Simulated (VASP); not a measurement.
# LuBi (Fm-3m) in VASP: single point with PBEsol

Aim: the single point of LuBi with PBEsol.

Everything below comes from runs of VASP 6.6.1. Logs are shortened: lines on timing, memory, paths and dates and some standing lists are left out, and cuts for length are marked.

## 1. The cell of the first run

It takes space group Fm-3m (No. 225, cubic). The conventional cell has a = 6.132 Å, b = 6.132 Å, c = 6.132 Å, α = 90.00°, β = 90.00°, γ = 90.00°. Lu (site symmetry m-3m) has 6 Bi at 3.07 Å within 4.0 Å. Bi (site symmetry m-3m) has 6 Lu at 3.07 Å within 4.0 Å.

## 2. Single point, PBEsol

Contents of INCAR:

```
PREC     = Accurate       # precision mode
ENCUT    = 520            # plane-wave cutoff, eV
EDIFF    = 1E-6           # SCF threshold, eV
ISMEAR   = -1             # smearing method
SIGMA    = 0.15           # smearing width, eV
LREAL    = False          # projectors in reciprocal space
LASPH    = True           # aspherical terms in the spheres
NELM     = 80             # most SCF steps
ALGO     = Fast           # electronic algorithm
ISIF     = 2              # what is computed and relaxed
LWAVE    = False          # write WAVECAR
LCHARG   = False          # write CHGCAR
GGA      = PS             # functional
NBANDS   = 27             # bands
```

Contents of KPOINTS:

```
Automatic mesh
0
Gamma
  14 14 14
```

Contents of POSCAR:

```
LuBi
1.0
    0.0000000000      3.0660290505      3.0660290505
    3.0660290505      0.0000000000      3.0660290505
    3.0660290505      3.0660290505      0.0000000000
Lu Bi
1 1
Direct
    0.5000000000      0.5000000000      0.5000000000
    0.0000000000      0.0000000000      0.0000000000
```

Potentials or basis: VASP PAW PBE potentials, release 64 (Lu, Bi_d).

Started as:

```
> cat potpaw_PBE.64/Lu/POTCAR potpaw_PBE.64/Bi_d/POTCAR > POTCAR
> mpirun -np 1 vasp_std > vasp.out
```

OUTCAR:

```text
PREC = Accurate
   ENCUT = 520
   EDIFF = 1E-6
   ISMEAR = -1
   LREAL = False
   LASPH = True
   NELM = 80
   ISIF = 2
   GGA = PS

 ion  position               nearest neighbor table
   1  0.500  0.500  0.500-   2 3.07   2 3.07   2 3.07   2 3.07   2 3.07   2 3.07
   2  0.000  0.000  0.000-   1 3.07   1 3.07   1 3.07   1 3.07   1 3.07   1 3.07

  LATTYP: Found a face centered cubic cell.
 ALAT       =     6.1320581010

  Lattice vectors:

 A1 = (   0.0000000000,   3.0660290505,   3.0660290505)
 A2 = (   3.0660290505,   0.0000000000,   3.0660290505)
 A3 = (   3.0660290505,   3.0660290505,   0.0000000000)

Analysis of symmetry for initial positions (statically):
=====================================================================
 Subroutine PRICEL returns:
 Original cell was already a primitive cell.

 Routine SETGRP: Setting up the symmetry group for a
 face centered cubic supercell.

 Subroutine GETGRP returns: Found 48 space group operations
 (whereof 48 operations were pure point group operations)
 out of a pool of 48 trial point group operations.

The static configuration has the point symmetry O_h .

Analysis of symmetry for dynamics (positions and initial velocities):
=====================================================================
 Subroutine PRICEL returns:
 Original cell was already a primitive cell.

 Routine SETGRP: Setting up the symmetry group for a
 face centered cubic supercell.

 Subroutine GETGRP returns: Found 48 space group operations
 (whereof 48 operations were pure point group operations)
 out of a pool of 48 trial point group operations.

The dynamic configuration has the point symmetry O_h .

 Subroutine INISYM returns: Found 48 space group operations
 (whereof 48 operations are pure point group operations),
 and found     1 'primitive' translations

----------------------------------------------------------------------------------------

                                     Primitive cell

  volume of cell :      57.6446

  direct lattice vectors                    reciprocal lattice vectors
     0.000000000  3.066029051  3.066029051    -0.163077385  0.163077385  0.163077385
     3.066029051  0.000000000  3.066029051     0.163077385 -0.163077385  0.163077385
[... 78 lines left out ...]
   ICHARG =      2    charge: 1-file 2-atom 10-const
   ISPIN  =      1    spin polarized calculation?
   LNONCOLLINEAR =      F non collinear calculations
   LSORBIT =      F    spin-orbit coupling
   LASPH  =      T    aspherical Exc in radial PAW
   ENCUT  =  520.0 eV  38.22 Ry    6.18 a.u.   8.06  8.06  8.06*2*pi/ulx,y,z
   NELM   =     80;   NELMIN=  2; NELMDL= -5     # of ELM steps
   EDIFF  = 0.1E-05   stopping-criterion for ELM
   LREAL  =      F    real-space projection
   EDIFFG = 0.1E-04   stopping-criterion for IOM
   NSW    =      0    number of steps for IOM
   IBRION =     -1    ionic relax: 0-MD 1-quasi-New 2-CG
   NFREE  =      0    steps in history (QN), initial steepest desc. (CG)
   ISIF   =      2    stress and relaxation
   ISYM   =      2    0-nonsym 1-usesym 2-fastsym
   POTIM  = 0.5000    time-step for ionic-motion
   TEBEG  =    0.0;   TEEND  =   0.0 temperature during run
   PSTRESS=    0.0 pullay stress
   NELECT =      40.0000    total number of electrons
   NUPDOWN=      -1.0000    fix difference up-down
   EMIN   =  10.00;   EMAX   =-10.00  energy-range for DOS
   EFERMI =   0.00;   METHOD = LEGACY
   ISMEAR =    -1;   SIGMA  =   0.15  broadening in eV -4-tet -1-fermi 0-gaus
   EFERMI_NEDOS =   21; number of points for ismear=-14 and -15
   IALGO  =     68    algorithm
   IMIX   =      4    mixing-type and parameters
     AMIX     =   0.40;   BMIX     =  1.00
     AMIX_MAG =   1.60;   BMIX_MAG =  1.00
  volume/ion in A,a.u.               =      28.82       194.50
  Fermi-wavevector in a.u.,A,eV,Ry     =   1.449357  2.738887 28.580865  2.100634
  Thomas-Fermi vector in A             =   2.567092
   LORBIT       =      0    0 simple, 1 ext, 2 COOP (PROOUT), +10 PAW based schemes
   GGA     = PS    functional components
   LHFCALC =     F    Hartree Fock is set to
   AEXX    =    0.0000 exact exchange contribution
   IVDW    =     0    specifies the selected vdW correction
   LEPSILON=     F    determine dielectric tensor
   LRPA    =     F    only Hartree local field effects (RPA)
 non-spin polarized calculation
 RMM-DIIS sequential band-by-band and
  energy-cutoff  :      520.00
  volume of cell :       57.64
 maximum number of plane-waves:      1572
   NGX = 17   NGY = 17   NGZ = 17

 number of electron      40.0000003 magnetization

 Free energy of the ion-electron system (eV)
  ---------------------------------------------------
  ext. energy  EPLUGINS =         0.00000000
  ---------------------------------------------------
  free energy    TOTEN  =       -10.78743934 eV

  energy without entropy =      -10.76089299  energy(sigma->0) =      -10.77416616

 E-fermi :   5.2948     XC(G=0): -10.6926

 val. band max:        5.2912350005   @ k =   0.2857   0.2857   0.0000
 cond. band min:       5.2952261441   @ k =  -0.0714   0.0714   0.0000
 fundamental gap:      0.0039911436
 Fermi energy:         5.2948244135

 k-point     1 :       0.0000    0.0000    0.0000
  band No.  band energies     occupation
      1     -51.4992      2.00000
      2     -22.1509      2.00000
      3     -22.1509      2.00000
      4     -22.1509      2.00000
      5     -16.8336      2.00000
      6     -16.8336      2.00000
[... 709 lines left out ...]
     26      11.4203      0.00000
     27      13.0992      0.00000

 [... further k-points ...]

------------------------ aborting loop because EDIFF is reached ----------------------------------------

  FORCE on cell =-STRESS in cart. coord.  units (eV):
  Direction    XX          YY          ZZ          XY          YZ          ZX
  --------------------------------------------------------------------------------------
  -------------------------------------------------------------------------------------
  Total        0.2432937      0.2432937      0.2432937     -0.0000000     -0.0000000      0.0000000
  in kB        6.7621169      6.7621169      6.7621169     -0.0000000     -0.0000000      0.0000000
  external PRESSURE =       6.7621169 kB  Pullay stress =       0.0000000 kB

 VOLUME and BASIS-vectors are now :
 -----------------------------------------------------------------------------
  energy-cutoff  :      520.00
  volume of cell :       57.64
      direct lattice vectors                 reciprocal lattice vectors
     0.000000000  3.066029051  3.066029051    -0.163077385  0.163077385  0.163077385
     3.066029051  0.000000000  3.066029051     0.163077385 -0.163077385  0.163077385
     3.066029051  3.066029051  0.000000000     0.163077385  0.163077385 -0.163077385

 POSITION                                       TOTAL-FORCE (eV/Angst)
 -----------------------------------------------------------------------------------
      3.06603      3.06603      3.06603         0.000000      0.000000     -0.000000
      0.00000      0.00000      0.00000        -0.000000     -0.000000      0.000000
 -----------------------------------------------------------------------------------
    total drift:                                0.000000     -0.000000      0.000000

  FREE ENERGIE OF THE ION-ELECTRON SYSTEM (eV)
  ---------------------------------------------------
  free  energy   TOTEN  =       -10.7874393432 eV

  energy  without entropy=      -10.7608929851  energy(sigma->0) =      -10.77416616
```

OSZICAR:

```text
N       E                     dE             d eps       ncg     rms          rms(c)
DAV:   1     0.287529128301E+03    0.28753E+03   -0.17612E+04  7490   0.440E+03
DAV:   2     0.215977661900E+02   -0.26593E+03   -0.26015E+03  5888   0.587E+02
DAV:   3    -0.841601682793E+01   -0.30014E+02   -0.29742E+02  6917   0.143E+02
[... 26 lines left out ...]
RMM:  30    -0.107874294054E+02   -0.18987E-05   -0.17998E-05  7316   0.203E-02    0.302E-03
RMM:  31    -0.107874313414E+02   -0.19360E-05   -0.11679E-05  6242   0.145E-02    0.619E-03
RMM:  32    -0.107874337098E+02   -0.23685E-05   -0.10064E-05  6054   0.143E-02    0.144E-02
RMM:  33    -0.107874365742E+02   -0.28643E-05   -0.76915E-06  6209   0.139E-02    0.237E-02
RMM:  34    -0.107874394909E+02   -0.29168E-05   -0.65691E-06  5901   0.128E-02    0.313E-02
RMM:  35    -0.107874393432E+02    0.14777E-06   -0.34653E-06  5155   0.761E-03
   1 F= -.10787439E+02 E0= -.10774166E+02  d E =-.265464E-01
```

Wall time 2.7 min (1 thread of Intel Xeon 6975P-C (Granite Rapids), shared host); peak memory 0.31 GiB.

Results:

```
Free energy            : -10.7874 eV
Pressure               : 0.7 GPa
Band gap on the k mesh : zero (bands 20 and 21 overlap by 1.45 eV)
```

Caveat: the PAW data sets were made with another functional, which shifts forces and pressure a little; spin-orbit coupling is left out, which moves the levels of the heavy elements.
